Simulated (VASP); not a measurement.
# Rb3ClO (Pm-3m) in VASP: single point with PBEsol

Aim: the single point of Rb3ClO with PBEsol.

Everything below comes from runs of VASP 6.6.1. Logs are shortened: lines on timing, memory, paths and dates and some standing lists are left out, and cuts for length are marked.

## Step 1: The structure

Symmetry: Pm-3m, No. 221, cubic system. The conventional cell has a = 5.534 Å, b = 5.534 Å, c = 5.534 Å, α = 90.00°, β = 90.00°, γ = 90.00°. Rb (site symmetry 4/mmm) is surrounded by 2 O at 2.77 Å. Cl (site symmetry m-3m) is surrounded by 12 Rb at 3.91 Å. O (site symmetry m-3m) is surrounded by 6 Rb at 2.77 Å.

The cell comes from a database or a generator and needn't be the stable form of this composition.

## Step 2: Single point, PBEsol

The input, INCAR:

```
SYSTEM = Rb3ClO
PREC = Accurate
ENCUT = 520
EDIFF = 1E-7
ISMEAR = 0
SIGMA = 0.01
LREAL = .FALSE.
LASPH = .TRUE.
NELM = 100
ALGO = Normal
ISIF = 2
LWAVE = .FALSE.
LCHARG = .FALSE.
GGA = PS
NBANDS = 28
```

The input, KPOINTS:

```
Automatic mesh
0
G
  3 3 3
  0 0 0
```

The input, POSCAR:

```
Rb3ClO
1.0
    5.5336790000      0.0000000000      0.0000000000
    0.0000000000      5.5336790000      0.0000000000
    0.0000000000      0.0000000000      5.5336790000
Rb Cl O
3 1 1
Direct
    0.0000000000      0.0000000000      0.5000000000
    0.0000000000      0.5000000000      0.0000000000
    0.5000000000      0.0000000000      0.0000000000
    0.5000000000      0.5000000000      0.5000000000
    0.0000000000      0.0000000000      0.0000000000
```

Potentials or basis: VASP PAW PBE potentials, release 64 (Rb_sv, Cl, O).

Command:

```console
$ cat potpaw_PBE.64/Rb_sv/POTCAR potpaw_PBE.64/Cl/POTCAR potpaw_PBE.64/O/POTCAR > POTCAR
$ mpirun -np 1 vasp_std > vasp.out
```

OUTCAR:

```text
SYSTEM = Rb3ClO
   PREC = Accurate
   ENCUT = 520
   EDIFF = 1E-7
   ISMEAR = 0
   LREAL = .FALSE.
   LASPH = .TRUE.
   NELM = 100
   ISIF = 2
   GGA = PS

 ion  position               nearest neighbor table
   1  0.000  0.000  0.500-   5 2.77   5 2.77   4 3.91   2 3.91   2 3.91   3 3.91   3 3.91   2 3.91
                             4 3.91   2 3.91   3 3.91   4 3.91   3 3.91   4 3.91
   2  0.000  0.500  0.000-   5 2.77   5 2.77   4 3.91   1 3.91   1 3.91   4 3.91   1 3.91   3 3.91
                             3 3.91   1 3.91   3 3.91   4 3.91   4 3.91   3 3.91
   3  0.500  0.000  0.000-   5 2.77   5 2.77   4 3.91   1 3.91   1 3.91   4 3.91   2 3.91   4 3.91
                             4 3.91   1 3.91   2 3.91   2 3.91   1 3.91   2 3.91
   4  0.500  0.500  0.500-   1 3.91   2 3.91   3 3.91   2 3.91   3 3.91   1 3.91   3 3.91   3 3.91
                             1 3.91   2 3.91   2 3.91   1 3.91
   5  0.000  0.000  0.000-   1 2.77   2 2.77   3 2.77   1 2.77   2 2.77   3 2.77

  LATTYP: Found a simple cubic cell.
 ALAT       =     5.5336790000

  Lattice vectors:

 A1 = (   5.5336790000,   0.0000000000,   0.0000000000)
 A2 = (   0.0000000000,   5.5336790000,   0.0000000000)
 A3 = (   0.0000000000,   0.0000000000,   5.5336790000)

Analysis of symmetry for initial positions (statically):
=====================================================================
 Subroutine PRICEL returns:
 Original cell was already a primitive cell.

 Routine SETGRP: Setting up the symmetry group for a
 simple cubic supercell.

 Subroutine GETGRP returns: Found 48 space group operations
 (whereof 48 operations were pure point group operations)
 out of a pool of 48 trial point group operations.

The static configuration has the point symmetry O_h .

Analysis of symmetry for dynamics (positions and initial velocities):
=====================================================================
 Subroutine PRICEL returns:
 Original cell was already a primitive cell.

 Routine SETGRP: Setting up the symmetry group for a
 simple cubic supercell.

 Subroutine GETGRP returns: Found 48 space group operations
 (whereof 48 operations were pure point group operations)
 out of a pool of 48 trial point group operations.

The dynamic configuration has the point symmetry O_h .

 Subroutine INISYM returns: Found 48 space group operations
 (whereof 48 operations are pure point group operations),
 and found     1 'primitive' translations

----------------------------------------------------------------------------------------

                                     Primitive cell

  volume of cell :     169.4501

  direct lattice vectors                    reciprocal lattice vectors
     5.533679000  0.000000000  0.000000000     0.180711603  0.000000000  0.000000000
     0.000000000  5.533679000  0.000000000     0.000000000  0.180711603  0.000000000
     0.000000000  0.000000000  5.533679000     0.000000000  0.000000000  0.180711603

  length of vectors
     5.533679000  5.533679000  5.533679000     0.180711603  0.180711603  0.180711603

  position of ions in fractional coordinates (direct lattice)
     0.000000000  0.000000000  0.500000000
     0.000000000  0.500000000  0.000000000
     0.500000000  0.000000000  0.000000000
     0.500000000  0.500000000  0.500000000
     0.000000000  0.000000000  0.000000000

  ion indices of the primitive-cell ions
   primitive index   ion index
                 1           1
                 2           2
                 3           3
                 4           4
                 5           5

----------------------------------------------------------------------------------------

 KPOINTS: Automatic mesh

Automatic generation of k-mesh.
 Grid dimensions read from file:
 generate k-points for:    3    3    3

 Generating k-lattice:

  Cartesian coordinates                     Fractional coordinates (reciprocal lattice)
     0.060237201  0.000000000  0.000000000     0.333333333  0.000000000  0.000000000
     0.000000000  0.060237201  0.000000000     0.000000000  0.333333333  0.000000000
     0.000000000  0.000000000  0.060237201     0.000000000  0.000000000  0.333333333

  Length of vectors
     0.060237201  0.060237201  0.060237201

  Shift w.r.t. Gamma in fractional coordinates (k-lattice)
     0.000000000  0.000000000  0.000000000

 Subroutine IBZKPT returns following result:
 ===========================================

 Found      4 irreducible k-points:

 Following reciprocal coordinates:
            Coordinates               Weight
  0.000000  0.000000  0.000000      1.000000
  0.333333  0.000000  0.000000      6.000000
  0.333333  0.333333  0.000000     12.000000
  0.333333  0.333333  0.333333      8.000000
   k-points           NKPTS =      4   k-points in BZ     NKDIM =      4   number of bands    NBANDS=     28
   number of dos      NEDOS =    301   number of ions     NIONS =      5
   total plane-waves  NPLWV =  74088
   dimension x,y,z NGX =    42 NGY =   42 NGZ =   42
   dimension x,y,z NGXF=    84 NGYF=   84 NGZF=   84
   ions per type =               3   1   1
   NGX,Y,Z   is equivalent  to a cutoff of  12.62, 12.62, 12.62 a.u.
   NGXF,Y,Z  is equivalent  to a cutoff of  25.24, 25.24, 25.24 a.u.
 SYSTEM =  Rb3ClO
   PREC   = accura    normal or accurate (medium, high low for compatibility)
   ISTART =      0    job   : 0-new  1-cont  2-samecut
   ICHARG =      2    charge: 1-file 2-atom 10-const
   ISPIN  =      1    spin polarized calculation?
   LNONCOLLINEAR =      F non collinear calculations
   LSORBIT =      F    spin-orbit coupling
   LASPH  =      T    aspherical Exc in radial PAW
   ENCUT  =  520.0 eV  38.22 Ry    6.18 a.u.  10.29 10.29 10.29*2*pi/ulx,y,z
   NELM   =    100;   NELMIN=  2; NELMDL= -5     # of ELM steps
   EDIFF  = 0.1E-06   stopping-criterion for ELM
   LREAL  =      F    real-space projection
   EDIFFG = 0.1E-05   stopping-criterion for IOM
   NSW    =      0    number of steps for IOM
   IBRION =     -1    ionic relax: 0-MD 1-quasi-New 2-CG
   NFREE  =      0    steps in history (QN), initial steepest desc. (CG)
   ISIF   =      2    stress and relaxation
   ISYM   =      2    0-nonsym 1-usesym 2-fastsym
   POTIM  = 0.5000    time-step for ionic-motion
   TEBEG  =    0.0;   TEEND  =   0.0 temperature during run
   PSTRESS=    0.0 pullay stress
   NELECT =      40.0000    total number of electrons
   NUPDOWN=      -1.0000    fix difference up-down
   EMIN   =  10.00;   EMAX   =-10.00  energy-range for DOS
   EFERMI =   0.00;   METHOD = LEGACY
   ISMEAR =     0;   SIGMA  =   0.01  broadening in eV -4-tet -1-fermi 0-gaus
   EFERMI_NEDOS =   21; number of points for ismear=-14 and -15
   IALGO  =     38    algorithm
   IMIX   =      4    mixing-type and parameters
     AMIX     =   0.40;   BMIX     =  1.00
     AMIX_MAG =   1.60;   BMIX_MAG =  1.00
  volume/ion in A,a.u.               =      33.89       228.70
  Fermi-wavevector in a.u.,A,eV,Ry     =   1.011768  1.911964 13.927932  1.023674
  Thomas-Fermi vector in A             =   2.144837
   LORBIT       =      0    0 simple, 1 ext, 2 COOP (PROOUT), +10 PAW based schemes
   GGA     = PS    functional components
   LHFCALC =     F    Hartree Fock is set to
   AEXX    =    0.0000 exact exchange contribution
   IVDW    =     0    specifies the selected vdW correction
   LEPSILON=     F    determine dielectric tensor
   LRPA    =     F    only Hartree local field effects (RPA)
 non-spin polarized calculation
 Gauss-broadening in eV      SIGMA  =   0.01
  energy-cutoff  :      520.00
  volume of cell :      169.45
 maximum number of plane-waves:      4572
 NGX is ok and might be reduce to    42
   NGX = 21   NGY = 21   NGZ = 21

 number of electron      39.9999993 magnetization

 Free energy of the ion-electron system (eV)
  ---------------------------------------------------
  ext. energy  EPLUGINS =         0.00000000
  ---------------------------------------------------
  free energy    TOTEN  =       -16.79521164 eV

  energy without entropy =      -16.79521164  energy(sigma->0) =      -16.79521164

 E-fermi :   1.1989     XC(G=0):  -7.4991

 val. band max:        1.1251636053   @ k =   0.0000   0.0000   0.0000
 cond. band min:       1.5605190166   @ k =   0.0000   0.0000   0.0000
 fundamental gap:      0.4353554113
 Fermi energy:         1.1989163078

 k-point     1 :       0.0000    0.0000    0.0000
  band No.  band energies     occupation
      1     -26.1409      2.00000
      2     -26.0297      2.00000
      3     -26.0297      2.00000
      4     -14.2961      2.00000
      5     -13.4915      2.00000
      6     -10.5956      2.00000
[... 20 lines left out ...]
     27       7.3780      0.00000
     28       7.6572      0.00000

 k-point     2 :       0.3333    0.0000    0.0000
  band No.  band energies     occupation
      1     -26.1172      2.00000
      2     -26.0523      2.00000
      3     -26.0294      2.00000
      4     -14.3013      2.00000
      5     -13.6087      2.00000
      6     -10.5132      2.00000
[... 20 lines left out ...]
     27       6.4843      0.00000
     28       6.6169      0.00000

 k-point     3 :       0.3333    0.3333    0.0000
  band No.  band energies     occupation
      1     -26.0972      2.00000
      2     -26.0561      2.00000
      3     -26.0439      2.00000
      4     -14.3015      2.00000
      5     -13.7235      2.00000
      6     -10.5689      2.00000
[... 20 lines left out ...]
     27       5.8833      0.00000
     28       6.3803      0.00000

 k-point     4 :       0.3333    0.3333    0.3333
  band No.  band energies     occupation
      1     -26.0837      2.00000
      2     -26.0558      2.00000
      3     -26.0558      2.00000
      4     -14.2961      2.00000
      5     -13.8362      2.00000
      6     -10.5892      2.00000
[... 20 lines left out ...]
     27       6.2996      0.00000
     28       6.6220      0.00000

------------------------ aborting loop because EDIFF is reached ----------------------------------------

  FORCE on cell =-STRESS in cart. coord.  units (eV):
  Direction    XX          YY          ZZ          XY          YZ          ZX
  --------------------------------------------------------------------------------------
  -------------------------------------------------------------------------------------
  Total       -1.1475793     -1.1475793     -1.1475793      0.0000000      0.0000000     -0.0000000
  in kB      -10.8505408    -10.8505408    -10.8505408      0.0000000      0.0000000     -0.0000000
  external PRESSURE =     -10.8505408 kB  Pullay stress =       0.0000000 kB

 VOLUME and BASIS-vectors are now :
 -----------------------------------------------------------------------------
  energy-cutoff  :      520.00
  volume of cell :      169.45
      direct lattice vectors                 reciprocal lattice vectors
     5.533679000  0.000000000  0.000000000     0.180711603  0.000000000  0.000000000
     0.000000000  5.533679000  0.000000000     0.000000000  0.180711603  0.000000000
     0.000000000  0.000000000  5.533679000     0.000000000  0.000000000  0.180711603

 POSITION                                       TOTAL-FORCE (eV/Angst)
 -----------------------------------------------------------------------------------
      0.00000      0.00000      2.76684         0.000000      0.000000      0.000000
      0.00000      2.76684      0.00000         0.000000      0.000000      0.000000
      2.76684      0.00000      0.00000         0.000000      0.000000      0.000000
      2.76684      2.76684      2.76684         0.000000      0.000000      0.000000
      0.00000      0.00000      0.00000         0.000000      0.000000      0.000000
 -----------------------------------------------------------------------------------
    total drift:                                0.000000      0.000000     -0.000000

  FREE ENERGIE OF THE ION-ELECTRON SYSTEM (eV)
  ---------------------------------------------------
  free  energy   TOTEN  =       -16.7952116382 eV

  energy  without entropy=      -16.7952116382  energy(sigma->0) =      -16.79521164
```

It took 47 s on 1 thread of Intel Xeon Platinum 8375C at 2.90GHz (Ice Lake), shared host; peak memory 0.25 GiB.

Results:

* Free energy: -16.7952 eV
* Pressure: -1.1 GPa
* Band gap on the k mesh: 0.44 eV, direct

Caveat: the PAW data sets were made with another functional, which shifts forces and pressure a little. A hybrid or GW would open this gap; PBEsol tends to underestimate it.
